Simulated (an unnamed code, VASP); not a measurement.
# Cross-check of ZrO2 between VASP and the unnamed code

One calculation is typed for both programs; each brings its own data sets. How far apart do they land? The cell is taken from a series of runs on this material, whose earlier steps may have relaxed, scaled, displaced or heated it; both programs get it as it stands.

Calculated with the unnamed code; plane waves, with VASP 6.6.1 beside it; LDA.

### Step 1. Set-up

Symmetry: P4_2/nmc, No. 137, tetragonal system. The conventional cell has a = 3.497 Å, b = 3.497 Å, c = 4.975 Å, α = 90.00°, β = 90.00°, γ = 90.00°. O has 4 Zr at 2.07 to 2.23 Å nearest. Zr has 8 O at 2.07 to 2.23 Å nearest. Farther neighbours and most contacts between anions are not listed.

As a file:

```xyz
6
Lattice="3.4966 0.0000 0.0000 0.0000 3.4966 0.0000 0.0000 0.0000 4.9753" Properties=species:S:1:pos:R:3 pbc="T T T"
O     0.0000    1.7483    1.1052
O     0.0000    1.7483    3.5928
O     1.7483    0.0000    1.3825
O     1.7483    0.0000    3.8701
Zr    0.0000    0.0000    0.0000
Zr    1.7483    1.7483    2.4877
```

### Step 2. VASP: zone-centre phonons, LDA

Second derivatives magnify differences that forces hide, and they need a tight electronic threshold.

Lines of VASP's logs that name or quote its potential files are left out.

Contents of INCAR:

```
SYSTEM = ZrO2
PREC = Accurate
ENCUT = 600
EDIFF = 1E-08
NELM = 120
ISMEAR = 0
SIGMA = 0.01
LREAL = .FALSE.
ALGO = Normal
GGA = PW92
NBANDS = 30
LASPH = .TRUE.
LORBIT = 11
LWAVE = .FALSE.
LCHARG = .FALSE.
ISIF = 2
IBRION = 8
LEPSILON = .TRUE.
GGA_COMPAT = .FALSE.
EFERMI = MIDGAP
KPAR = 2
```

Contents of POSCAR:

```
ZrO2
1.0
    3.4966340679      0.0000000000      0.0000000000
    0.0000000000      3.4966340679      0.0000000000
    0.0000000000      0.0000000000      4.9753097869
O Zr
4 2
Direct
    0.0000000000      0.5000000000      0.2221358159
    0.0000000000      0.5000000000      0.7221358159
    0.5000000000      0.0000000000      0.2778641841
    0.5000000000      0.0000000000      0.7778641841
    0.0000000000      0.0000000000      0.0000000000
    0.5000000000      0.5000000000      0.5000000000
```

Contents of KPOINTS:

```
Automatic mesh
0
Gamma
8 8 6
0 0 0
```

The projector-augmented-wave data sets are O and Zr_sv (LDA family, release 64).

Command:

```
$ mpirun -np 2 vasp_std
```

Numbers of over 12 decimals in the logs are rounded to 6 here.

The program printed:

```text
[banner, memory and clock lines left out]
running    2 mpi-ranks, on    1 nodes
 distrk:  each k-point on    1 cores,    2 groups
 distr:  one band on    1 cores,    1 groups

 POSCAR found type information on POSCAR O Zr
 POSCAR found :  2 types and       6 ions
|                                                                             |
|               ----> ADVICE to this user running VASP <----                  |
|                                                                             |
|     You enforced a specific xc type in the INCAR file but a different       |
|     [... a line on the potential file left out ...]
|     I HOPE YOU KNOW WHAT YOU ARE DOING!                                     |
|                                                                             |

 LDA part: xc-table for (Slater(with rela. corr.)+PW92), standard interpolation
 POSCAR, INCAR and KPOINTS ok, starting setup
 FFT: planning ... GRIDC
 FFT: planning ... GRID_SOFT
 FFT: planning ... GRID
 WAVECAR not read
 entering main loop
       N       E                     dE             d eps       ncg     rms          rms(c)
DAV:   1     0.481613838625E+03    0.48161E+03   -0.30275E+04  3600   0.186E+03
DAV:   2    -0.416085858291E+02   -0.52322E+03   -0.50295E+03  4616   0.471E+02
DAV:   3    -0.730075735146E+02   -0.31399E+02   -0.31220E+02  5268   0.111E+02
DAV:   4    -0.745787068436E+02   -0.15711E+01   -0.15695E+01  5246   0.198E+01
DAV:   5    -0.746093141772E+02   -0.30607E-01   -0.30605E-01  4686   0.266E+00    0.426E+01
DAV:   6    -0.627572711900E+02    0.11852E+02   -0.60235E+01  4200   0.503E+01    0.187E+01
DAV:   7    -0.627469669950E+02    0.10304E-01   -0.39147E+00  5100   0.116E+01    0.103E+01
DAV:   8    -0.626795753508E+02    0.67392E-01   -0.37067E-01  4302   0.445E+00    0.829E-01
DAV:   9    -0.626713485047E+02    0.82268E-02   -0.90029E-02  4504   0.162E+00    0.464E-01
DAV:  10    -0.626706538092E+02    0.69470E-03   -0.16534E-02  4178   0.993E-01    0.280E-01
DAV:  11    -0.626705731952E+02    0.80614E-04   -0.21960E-03  4238   0.358E-01    0.115E-01
DAV:  12    -0.626705174853E+02    0.55710E-04   -0.24646E-04  4202   0.111E-01    0.174E-02
DAV:  13    -0.626705186960E+02   -0.12107E-05   -0.22615E-05  5098   0.315E-02    0.101E-02
DAV:  14    -0.626705186659E+02    0.30143E-07   -0.37463E-07  4616   0.404E-03    0.260E-03
DAV:  15    -0.626705186695E+02   -0.36916E-08   -0.40254E-08  4346   0.104E-03
   1 F= -.62670519E+02 E0= -.62670519E+02  d E =0.000000E+00
 Linear response reoptimize wavefunctions to high precision
DAV:   1    -0.626705186699E+02   -0.38563E-09   -0.28014E-09  2882   0.342E-04
DAV:   2    -0.626705186699E+02   -0.45475E-11   -0.42977E-10  2610   0.127E-04
 Linear response G [H, r] |phi>, progress :
  Direction:   1
       N       E                     dE             d eps       ncg     rms
RMM:   1    -0.188577956625E+03   -0.18858E+03    0.13676E+03  8034   0.192E+02
RMM:   2    -0.185384814951E+03    0.31931E+01   -0.63303E+01  6748   0.384E+01
RMM:   3    -0.188650085414E+03   -0.32653E+01   -0.19145E+01  8306   0.130E+01
RMM:   4    -0.189085042580E+03   -0.43496E+00   -0.26388E+00  8637   0.506E+00
RMM:   5    -0.189167369994E+03   -0.82327E-01   -0.44266E-01  8768   0.184E+00
RMM:   6    -0.189180450402E+03   -0.13080E-01   -0.82043E-02  8851   0.742E-01
RMM:   7    -0.189182713638E+03   -0.22632E-02   -0.21363E-02  8803   0.315E-01
RMM:   8    -0.189183107327E+03   -0.39369E-03   -0.50121E-03  9001   0.152E-01
RMM:   9    -0.189183220293E+03   -0.11297E-03   -0.29188E-03  8989   0.811E-02
RMM:  10    -0.189183250094E+03   -0.29800E-04   -0.22440E-03  9022   0.486E-02
RMM:  11    -0.189183260376E+03   -0.10282E-04   -0.83481E-04  8920   0.321E-02
RMM:  12    -0.189183264288E+03   -0.39121E-05   -0.10781E-03  8784   0.236E-02
RMM:  13    -0.189183265629E+03   -0.13415E-05   -0.50123E-04  8705   0.192E-02
RMM:  14    -0.189183266031E+03   -0.40214E-06   -0.71052E-04  8583   0.168E-02
RMM:  15    -0.189183265985E+03    0.46512E-07   -0.55042E-04  8435   0.155E-02
RMM:  16    -0.189183266447E+03   -0.46195E-06   -0.68411E-04  8199   0.148E-02
RMM:  17    -0.189183266090E+03    0.35659E-06   -0.61904E-04  7945   0.143E-02
RMM:  18    -0.189183266130E+03   -0.39325E-07   -0.69702E-04  7741   0.141E-02
 Linear response G [H, r] |phi>, progress :
  Direction:   2
       N       E                     dE             d eps       ncg     rms
RMM:   1    -0.179267327485E+03   -0.17927E+03    0.15062E+03  8004   0.194E+02
RMM:   2    -0.179465520798E+03   -0.19819E+00   -0.68243E+01  6778   0.373E+01
RMM:   3    -0.182391534026E+03   -0.29260E+01   -0.15920E+01  7843   0.117E+01
RMM:   4    -0.182762684937E+03   -0.37115E+00   -0.23737E+00  8406   0.465E+00
RMM:   5    -0.182834066030E+03   -0.71381E-01   -0.40092E-01  8481   0.167E+00
[...]
RMM:  10    -0.362736009304E+00    0.11004E-06   -0.51543E-07 19226   0.108E-03    0.846E-05
RMM:  11    -0.362735569841E+00    0.43946E-06   -0.15404E-07 19375   0.709E-04    0.345E-05
RMM:  12    -0.362735546934E+00    0.22908E-07   -0.50211E-07 19706   0.522E-04    0.282E-05
RMM:  13    -0.362735628691E+00   -0.81757E-07   -0.28152E-07 19488   0.434E-04    0.878E-06
RMM:  14    -0.362735638335E+00   -0.96440E-08   -0.31583E-07 19849   0.388E-04    0.667E-06
[...]
RMM:  21    -0.365616055650E+00    0.15395E-09   -0.22886E-07 15665   0.341E-04    0.996E-08
 first order change of Fermi-energy   0.10487E-04
 force on displaced ion       1 direction 2 :   0.000 -18.793  -0.002
 Born effective charge ion    1 direction 2 :   0.000  -3.334   0.000
 Linear response progress:
  Degree of freedom:   3/  5
       N       E                     dE             d eps       ncg     rms          rms(c)
RMM:   1    -0.383464708884E+00   -0.38346E+00    0.16320E-01 13033   0.299E+00
RMM:   2    -0.369097491854E+00    0.14367E-01   -0.19112E-02 11154   0.620E-01    0.414E-01
RMM:   3    -0.370516522737E+00   -0.14190E-02   -0.40408E-03 11638   0.267E-01    0.252E-01
RMM:   4    -0.372328496816E+00   -0.18120E-02   -0.14475E-03 11848   0.166E-01    0.645E-02
RMM:   5    -0.372489504455E+00   -0.16101E-03   -0.42176E-04 13093   0.663E-02    0.167E-02
RMM:   6    -0.372501351289E+00   -0.11847E-04   -0.78360E-05 14126   0.280E-02    0.945E-03
RMM:   7    -0.372492572691E+00    0.87786E-05   -0.23754E-05 13946   0.132E-02    0.623E-03
RMM:   8    -0.372478280155E+00    0.14293E-04   -0.14064E-05 13133   0.898E-03    0.113E-03
RMM:   9    -0.372481691689E+00   -0.34115E-05   -0.12377E-05 14771   0.409E-03    0.865E-04
RMM:  10    -0.372481045276E+00    0.64641E-06   -0.65976E-06 14657   0.222E-03    0.254E-04
RMM:  11    -0.372480921809E+00    0.12347E-06   -0.66991E-06 15123   0.129E-03    0.128E-04
RMM:  12    -0.372480592753E+00    0.32906E-06   -0.30873E-06 15037   0.806E-04    0.655E-05
RMM:  13    -0.372480696666E+00   -0.10391E-06   -0.37876E-06 14971   0.576E-04    0.224E-05
RMM:  14    -0.372480688568E+00    0.80981E-08   -0.23122E-06 15096   0.455E-04    0.133E-05
RMM:  15    -0.372480622343E+00    0.66225E-07   -0.17150E-06 15560   0.388E-04    0.131E-05
RMM:  16    -0.372480564529E+00    0.57814E-07   -0.78360E-07 15252   0.352E-04    0.982E-06
RMM:  17    -0.372480503974E+00    0.60555E-07   -0.31334E-07 13525   0.339E-04    0.993E-06
RMM:  18    -0.372480501399E+00    0.25749E-08   -0.84337E-08 14305   0.326E-04    0.214E-06
 first order change of Fermi-energy   0.33372E+00
 force on displaced ion       1 direction 3 :   0.000   0.000 -15.607
 Born effective charge ion    1 direction 3 :   0.000   0.000  -2.711
 Linear response progress:
  Degree of freedom:   4/  5
       N       E                     dE             d eps       ncg     rms          rms(c)
RMM:   1    -0.724586863200E+00   -0.72459E+00    0.19818E+00  9685   0.106E+01
RMM:   2    -0.675310244574E+00    0.49277E-01   -0.15069E-01 12164   0.206E+00    0.250E-01
RMM:   3    -0.677613671825E+00   -0.23034E-02   -0.36677E-02 15237   0.615E-01    0.114E-01
RMM:   4    -0.679522349211E+00   -0.19087E-02   -0.10355E-02 18631   0.259E-01    0.565E-02
RMM:   5    -0.679819421791E+00   -0.29707E-03   -0.65790E-04 18590   0.901E-02    0.206E-02
RMM:   6    -0.679767528151E+00    0.51894E-04   -0.17277E-04 19328   0.432E-02    0.204E-03
RMM:   7    -0.679752808761E+00    0.14719E-04   -0.47405E-05 19277   0.204E-02    0.208E-03
RMM:   8    -0.679749649868E+00    0.31589E-05   -0.21461E-05 19597   0.114E-02    0.809E-04
RMM:   9    -0.679754390776E+00   -0.47409E-05   -0.71557E-06 19690   0.681E-03    0.185E-04
RMM:  10    -0.679758387859E+00   -0.39971E-05   -0.53232E-06 20102   0.438E-03    0.205E-04
RMM:  11    -0.679758842147E+00   -0.45429E-06   -0.44723E-06 20440   0.300E-03    0.240E-04
RMM:  12    -0.679755263697E+00    0.35784E-05   -0.22655E-06 19030   0.232E-03    0.387E-04
RMM:  13    -0.679755058801E+00    0.20490E-06   -0.14171E-06 20335   0.176E-03    0.416E-04
RMM:  14    -0.679754911241E+00    0.14756E-06   -0.11427E-06 19228   0.141E-03    0.396E-04
RMM:  15    -0.679757395188E+00   -0.24839E-05   -0.91075E-07 16908   0.125E-03    0.327E-04
RMM:  16    -0.679762594157E+00   -0.51990E-05   -0.48876E-07 17411   0.123E-03    0.282E-04
RMM:  17    -0.679767751753E+00   -0.51576E-05   -0.35642E-07 17079   0.996E-04    0.281E-04
RMM:  18    -0.679772205138E+00   -0.44534E-05   -0.30756E-07 17283   0.840E-04    0.282E-04
 first order change of Fermi-energy  -0.22474E-03
 force on displaced ion       5 direction 1 : -10.918   0.000   0.005
 Born effective charge ion    5 direction 1 :   5.749   0.000   0.000
 Linear response progress:
  Degree of freedom:   5/  5
       N       E                     dE             d eps       ncg     rms          rms(c)
RMM:   1    -0.783357342262E+00   -0.78336E+00    0.20086E+00  7923   0.104E+01
RMM:   2    -0.736690355386E+00    0.46667E-01   -0.13136E-01  9382   0.202E+00    0.264E-01
RMM:   3    -0.738681526692E+00   -0.19912E-02   -0.41931E-02 12076   0.664E-01    0.144E-01
RMM:   4    -0.740741202943E+00   -0.20597E-02   -0.11084E-02 12650   0.321E-01    0.696E-02
RMM:   5    -0.741241677920E+00   -0.50047E-03   -0.88022E-04 14502   0.104E-01    0.446E-02
RMM:   6    -0.741451422324E+00   -0.20974E-03   -0.19176E-04 13697   0.525E-02    0.432E-03
RMM:   7    -0.741389105372E+00    0.62317E-04   -0.58675E-05 14615   0.239E-02    0.364E-03
RMM:   8    -0.741366489379E+00    0.22616E-04   -0.47429E-05 14833   0.116E-02    0.176E-03
RMM:   9    -0.741362417893E+00    0.40715E-05   -0.14223E-05 15133   0.575E-03    0.132E-03
RMM:  10    -0.741356180023E+00    0.62379E-05   -0.57101E-06 14544   0.352E-03    0.402E-04
[... 100 further cycles ...]
RMM: 111    -0.741355520459E+00    0.24041E-10    0.81014E-07 10483   0.348E-04    0.213E-07
RMM: 112    -0.741355522030E+00   -0.15711E-08    0.82019E-07 10489   0.348E-04    0.168E-07
RMM: 113    -0.741355519589E+00    0.24410E-08    0.74724E-07 10486   0.348E-04    0.231E-07
RMM: 114    -0.741355520896E+00   -0.13071E-08    0.82442E-07 10502   0.348E-04    0.262E-07
RMM: 115    -0.741355521835E+00   -0.93880E-09    0.70862E-07 10473   0.348E-04    0.227E-07
RMM: 116    -0.741355521584E+00    0.25038E-09    0.82598E-07 10484   0.348E-04    0.164E-07
RMM: 117    -0.741355519478E+00    0.21067E-08    0.81960E-07 10495   0.348E-04    0.204E-07
RMM: 118    -0.741355522101E+00   -0.26235E-08    0.83120E-07 10468   0.348E-04    0.172E-07
RMM: 119    -0.741355521585E+00    0.51672E-09    0.75568E-07 10477   0.348E-04    0.210E-07
RMM: 120    -0.741355519204E+00    0.23807E-08    0.87231E-07 10485   0.348E-04    0.168E-07
 first order change of Fermi-energy  -0.19963E-04
 force on displaced ion       5 direction 3 :   0.000   0.000 -29.594
 Born effective charge ion    5 direction 3 :   0.000   0.000   5.421
 Born effective charges drift removed
 Linear response finished
```

(Part 1 of 3 ends here.)

[Lines on the potential files, build, host, timing and source positions are cut from VASP's logs without a mark.]

[Logs are printed without paths, hosts, clocks, repeated set-up lines and the standing remarks that a program may print on its own settings, such as how far it seeks lower states.]

[Hosts, paths, dates, database ids (printed as entryN), source tags and the programs' standing remarks are cut or masked in the printed files.]

[VASP runs that did not converge can be left out without a line of their own.]
